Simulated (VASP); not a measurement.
# MnSe (F-43m) in VASP: single point with r2SCAN

Aim: the single point of MnSe with r2SCAN.

Everything below comes from runs of VASP 6.6.1. Logs are shortened: lines on timing, memory, paths and dates and some standing lists are left out, and cuts for length are marked.

### 1 The cell of the first run

It takes space group F-43m (No. 216, cubic). Conventional cell: a = 5.820 Å, b = 5.820 Å, c = 5.820 Å, α = 90.00°, β = 90.00°, γ = 90.00°. Within 3.3 Å of Mn (site symmetry -43m) lie 4 Se at 2.52 Å. Se (site symmetry -43m) has 4 Mn at 2.52 Å within 3.3 Å.

### 2 Single point, r2SCAN, collinear spin, ferromagnetic start

The input, POSCAR:

```
MnSe
1.0
    0.0000000000      2.9100000000      2.9100000000
    2.9100000000      0.0000000000      2.9100000000
    2.9100000000      2.9100000000      0.0000000000
Mn Se
1 1
Direct
    0.0000000000      0.0000000000      0.0000000000
    0.2500000000      0.2500000000      0.2500000000
```

The input, INCAR.step1:

```
SYSTEM = MnSe
PREC = Accurate ; ENCUT = 520
ISMEAR = 0 ; SIGMA = 0.1
LREAL = .False. ; LASPH = .True.
NELM = 150 ; ISPIN = 2
MAGMOM = 4 0 ; LMAXMIX = 4
NBANDS = 20 ; GGA = PE
ALGO = Normal ; EDIFF = 1E-4
LWAVE = .True. ; LCHARG = .False.
```

The input, INCAR.step2:

```
SYSTEM = MnSe
PREC = Accurate ; ENCUT = 520
EDIFF = 1E-6 ; ISMEAR = 0
SIGMA = 0.1 ; LREAL = .False.
LASPH = .True. ; NELM = 150
ALGO = Normal ; ISIF = 2
LWAVE = .False. ; LCHARG = .False.
ISPIN = 2 ; MAGMOM = 4 0
LORBIT = 11 ; LMAXMIX = 4
METAGGA = R2SCAN ; LMIXTAU = .True.
NBANDS = 20 ; ISTART = 1
```

The input, KPOINTS:

```
regular mesh
0
Gamma
  9 9 9
  0 0 0
```

Potentials or basis: VASP PAW PBE potentials, release 64 (Mn_pv, Se).

Started as:

```sh
cat potpaw_PBE.64/Mn_pv/POTCAR potpaw_PBE.64/Se/POTCAR > POTCAR
cp INCAR.step1 INCAR
mpirun -np 1 vasp_std > vasp.out
cp INCAR.step2 INCAR
mpirun -np 1 vasp_std > vasp.out
```

OUTCAR:

```text
SYSTEM = MnSe
   PREC = Accurate
   ENCUT = 520
   EDIFF = 1E-6
   ISMEAR = 0
   LREAL = .False.
   LASPH = .True.
   NELM = 150
   ISIF = 2
   ISPIN = 2
   LORBIT = 11
   METAGGA = R2SCAN
   ISTART = 1

 ion  position               nearest neighbor table
   1  0.000  0.000  0.000-   2 2.52   2 2.52   2 2.52   2 2.52
   2  0.250  0.250  0.250-   1 2.52   1 2.52   1 2.52   1 2.52

  LATTYP: Found a face centered cubic cell.
 ALAT       =     5.8200000000

  Lattice vectors:

 A1 = (   0.0000000000,   2.9100000000,   2.9100000000)
 A2 = (   2.9100000000,   0.0000000000,   2.9100000000)
 A3 = (   2.9100000000,   2.9100000000,   0.0000000000)

Analysis of symmetry for initial positions (statically):
=====================================================================
 Subroutine PRICEL returns:
 Original cell was already a primitive cell.

 Routine SETGRP: Setting up the symmetry group for a
 face centered cubic supercell.

 Subroutine GETGRP returns: Found 24 space group operations
 (whereof 24 operations were pure point group operations)
 out of a pool of 48 trial point group operations.

The static configuration has the point symmetry T_d .

Analysis of symmetry for dynamics (positions and initial velocities):
=====================================================================
 Subroutine PRICEL returns:
 Original cell was already a primitive cell.

 Routine SETGRP: Setting up the symmetry group for a
 face centered cubic supercell.

 Subroutine GETGRP returns: Found 24 space group operations
 (whereof 24 operations were pure point group operations)
 out of a pool of 48 trial point group operations.

The dynamic configuration has the point symmetry T_d .

Analysis of structural, dynamic, and magnetic symmetry:
=====================================================================
 Subroutine PRICEL returns:
 Original cell was already a primitive cell.

 Routine SETGRP: Setting up the symmetry group for a
 face centered cubic supercell.

 Subroutine GETGRP returns: Found 24 space group operations
 (whereof 24 operations were pure point group operations)
 out of a pool of 48 trial point group operations.

The overall configuration has the point symmetry T_d .

 Subroutine INISYM returns: Found 24 space group operations
 (whereof 24 operations are pure point group operations),
 and found     1 'primitive' translations

----------------------------------------------------------------------------------------

                                     Primitive cell

  volume of cell :      49.2843

  direct lattice vectors                    reciprocal lattice vectors
     0.000000000  2.910000000  2.910000000    -0.171821306  0.171821306  0.171821306
     2.910000000  0.000000000  2.910000000     0.171821306 -0.171821306  0.171821306
     2.910000000  2.910000000  0.000000000     0.171821306  0.171821306 -0.171821306

  length of vectors
     4.115361467  4.115361467  4.115361467     0.297603232  0.297603232  0.297603232

  position of ions in fractional coordinates (direct lattice)
     0.000000000  0.000000000  0.000000000
     0.250000000  0.250000000  0.250000000

  ion indices of the primitive-cell ions
   primitive index   ion index
                 1           1
                 2           2

----------------------------------------------------------------------------------------

 KPOINTS: regular mesh

Automatic generation of k-mesh.
 Grid dimensions read from file:
 generate k-points for:    9    9    9

 Generating k-lattice:

  Cartesian coordinates                     Fractional coordinates (reciprocal lattice)
    -0.019091256  0.019091256  0.019091256     0.111111111  0.000000000  0.000000000
     0.019091256 -0.019091256  0.019091256     0.000000000  0.111111111  0.000000000
     0.019091256  0.019091256 -0.019091256     0.000000000  0.000000000  0.111111111

  Length of vectors
     0.033067026  0.033067026  0.033067026

  Shift w.r.t. Gamma in fractional coordinates (k-lattice)
     0.000000000  0.000000000  0.000000000

 Subroutine IBZKPT returns following result:
 ===========================================

 Found     35 irreducible k-points:

 Following reciprocal coordinates:
            Coordinates               Weight
  0.000000  0.000000  0.000000      1.000000
  0.111111  0.000000  0.000000      8.000000
  0.222222  0.000000  0.000000      8.000000
  0.333333  0.000000  0.000000      8.000000
  0.444444  0.000000  0.000000      8.000000
  0.111111  0.111111  0.000000      6.000000
[... 16 lines left out ...]
 -0.333333  0.333333  0.000000     12.000000
  0.444444  0.444444  0.000000      6.000000
 [... further k-points ...]
   k-points           NKPTS =     35   k-points in BZ     NKDIM =     35   number of bands    NBANDS=     20
   number of dos      NEDOS =    301   number of ions     NIONS =      2
   total plane-waves  NPLWV =  32768
   dimension x,y,z NGX =    32 NGY =   32 NGZ =   32
   dimension x,y,z NGXF=    64 NGYF=   64 NGZF=   64
   ions per type =               1   1
   NGX,Y,Z   is equivalent  to a cutoff of  12.93, 12.93, 12.93 a.u.
   NGXF,Y,Z  is equivalent  to a cutoff of  25.85, 25.85, 25.85 a.u.
 SYSTEM =  MnSe
   PREC   = accura    normal or accurate (medium, high low for compatibility)
   ISTART =      1    job   : 0-new  1-cont  2-samecut
   ICHARG =      0    charge: 1-file 2-atom 10-const
   ISPIN  =      2    spin polarized calculation?
   LNONCOLLINEAR =      F non collinear calculations
   LSORBIT =      F    spin-orbit coupling
   LASPH  =      T    aspherical Exc in radial PAW
   ENCUT  =  520.0 eV  38.22 Ry    6.18 a.u.   7.65  7.65  7.65*2*pi/ulx,y,z
   NELM   =    150;   NELMIN=  2; NELMDL=  0     # of ELM steps
   EDIFF  = 0.1E-05   stopping-criterion for ELM
   LREAL  =      F    real-space projection
   EDIFFG = 0.1E-04   stopping-criterion for IOM
   NSW    =      0    number of steps for IOM
   IBRION =     -1    ionic relax: 0-MD 1-quasi-New 2-CG
   NFREE  =      0    steps in history (QN), initial steepest desc. (CG)
   ISIF   =      2    stress and relaxation
   ISYM   =      2    0-nonsym 1-usesym 2-fastsym
   POTIM  = 0.5000    time-step for ionic-motion
   TEBEG  =    0.0;   TEEND  =   0.0 temperature during run
   PSTRESS=    0.0 pullay stress
   NELECT =      19.0000    total number of electrons
   NUPDOWN=      -1.0000    fix difference up-down
   EMIN   =  10.00;   EMAX   =-10.00  energy-range for DOS
   EFERMI =   0.00;   METHOD = LEGACY
   ISMEAR =     0;   SIGMA  =   0.10  broadening in eV -4-tet -1-fermi 0-gaus
   EFERMI_NEDOS =   21; number of points for ismear=-14 and -15
   IALGO  =     38    algorithm
   IMIX   =      4    mixing-type and parameters
     AMIX     =   0.40;   BMIX     =  1.00
     AMIX_MAG =   1.60;   BMIX_MAG =  1.00
  volume/ion in A,a.u.               =      24.64       166.29
  Fermi-wavevector in a.u.,A,eV,Ry     =   1.191488  2.251586 19.315428  1.419644
  Thomas-Fermi vector in A             =   2.327549
   LORBIT       =     11    0 simple, 1 ext, 2 COOP (PROOUT), +10 PAW based schemes
   METAGGA = R2SCAN    functional components
   LHFCALC =     F    Hartree Fock is set to
   AEXX    =    0.0000 exact exchange contribution
   IVDW    =     0    specifies the selected vdW correction
   LEPSILON=     F    determine dielectric tensor
   LRPA    =     F    only Hartree local field effects (RPA)
 spin polarized calculation
 Gauss-broadening in eV      SIGMA  =   0.10
  energy-cutoff  :      520.00
  volume of cell :       49.28
 maximum number of plane-waves:      1363
   NGX = 15   NGY = 15   NGZ = 15

 number of electron      19.0000012 magnetization       5.0000179

 Free energy of the ion-electron system (eV)
  ---------------------------------------------------
  ext. energy  EPLUGINS =         0.00000000
  ---------------------------------------------------
  free energy    TOTEN  =       -30.85789956 eV

  energy without entropy =      -30.85789921  energy(sigma->0) =      -30.85789938

 E-fermi :   4.0205     XC(G=0):  -9.6397

 val. band max:        3.7640614721   @ k =   0.0000   0.0000   0.0000
 cond. band min:       4.3060054781   @ k =   0.4444   0.4444   0.0000
 fundamental gap:      0.5419440060
 Fermi energy:         4.0204961741

 spin component 1

 k-point     1 :       0.0000    0.0000    0.0000
  band No.  band energies     occupation
      1     -49.6041      1.00000
      2     -49.6041      1.00000
      3     -49.6040      1.00000
      4     -10.7794      1.00000
      5      -1.4600      1.00000
      6      -1.4600      1.00000
[... 12 lines left out ...]
     19      14.6919      0.00000
     20      15.7324      0.00000
[... 507 lines left out ...]
 k-point    24 :       0.4444    0.4444    0.0000
  band No.  band energies     occupation
      1     -49.6061      1.00000
      2     -49.6049      1.00000
      3     -49.6048      1.00000
      4      -9.9647      1.00000
      5      -2.2667      1.00000
      6      -0.8295      1.00000
[... 12 lines left out ...]
     19      17.8505      0.00000
     20      17.8506      0.00000

 [... further k-points ...]

 spin component 2

 k-point     1 :       0.0000    0.0000    0.0000
  band No.  band energies     occupation
      1     -43.4305      1.00000
      2     -43.4304      1.00000
      3     -43.4303      1.00000
      4     -10.5299      1.00000
      5       0.7187      1.00000
      6       0.7187      1.00000
[... 12 lines left out ...]
     19      15.9420      0.00000
     20      16.8270      0.00000
[... 507 lines left out ...]
 k-point    24 :       0.4444    0.4444    0.0000
  band No.  band energies     occupation
      1     -43.4340      1.00000
      2     -43.4318      1.00000
      3     -43.4317      1.00000
      4      -9.7547      1.00000
      5      -1.2748      1.00000
      6       0.4923      1.00000
[... 12 lines left out ...]
     19      18.6359      0.00000
     20      18.6360      0.00000

 [... further k-points ...]

------------------------ aborting loop because EDIFF is reached ----------------------------------------

  FORCE on cell =-STRESS in cart. coord.  units (eV):
  Direction    XX          YY          ZZ          XY          YZ          ZX
  --------------------------------------------------------------------------------------
  -------------------------------------------------------------------------------------
  Total        1.0039677      1.0039677      1.0039677     -0.0000000      0.0000000      0.0000000
  in kB       32.6378357     32.6378357     32.6378357     -0.0000000      0.0000000      0.0000000
  external PRESSURE =      32.6378357 kB  Pullay stress =       0.0000000 kB

 VOLUME and BASIS-vectors are now :
 -----------------------------------------------------------------------------
  energy-cutoff  :      520.00
  volume of cell :       49.28
      direct lattice vectors                 reciprocal lattice vectors
     0.000000000  2.910000000  2.910000000    -0.171821306  0.171821306  0.171821306
     2.910000000  0.000000000  2.910000000     0.171821306 -0.171821306  0.171821306
     2.910000000  2.910000000  0.000000000     0.171821306  0.171821306 -0.171821306

 POSITION                                       TOTAL-FORCE (eV/Angst)
 -----------------------------------------------------------------------------------
      0.00000      0.00000      0.00000        -0.000000     -0.000000     -0.000000
      1.45500      1.45500      1.45500         0.000000      0.000000      0.000000
 -----------------------------------------------------------------------------------
    total drift:                                0.000019      0.000019      0.000019

  FREE ENERGIE OF THE ION-ELECTRON SYSTEM (eV)
  ---------------------------------------------------
  free  energy   TOTEN  =       -30.8578995559 eV

  energy  without entropy=      -30.8578992137  energy(sigma->0) =      -30.85789938

 total charge

# of ion       s       p       d       tot
------------------------------------------
    1        0.279   6.207   4.876  11.362
    2        1.426   2.542   0.028   3.996
--------------------------------------------------
tot          1.706   8.749   4.904  15.358

 magnetization (x)

# of ion       s       p       d       tot
------------------------------------------
    1        0.054   0.066   4.351   4.471
    2        0.012   0.043   0.020   0.075
--------------------------------------------------
tot          0.066   0.109   4.370   4.546
```

Run time: 1.8 min. Hardware: 1 thread of AMD EPYC 9R45 (Zen 5), shared host; peak memory 0.21 GiB.

Results:

| Quantity | Value |
| --- | --- |
| Free energy | -30.8579 eV |
| Pressure | 3.3 GPa |
| Band gap on the k mesh | 0.54 eV (least direct gap 0.91 eV) |
| Net moment | 5.00 μB per cell |
| Site moments | Mn +4.47; Se +0.07 μB |
| Valence electrons inside the program's atomic spheres | Mn 11.36; Se 4.00 |

Caveat: the cell stands under pressure; the PAW data sets were made with another functional, which shifts forces and pressure a little; an odd mesh through Γ misses points on the zone boundary, where band edges can lie; a cell with one magnetic atom can't hold antiferromagnetic order, which such compounds often take.
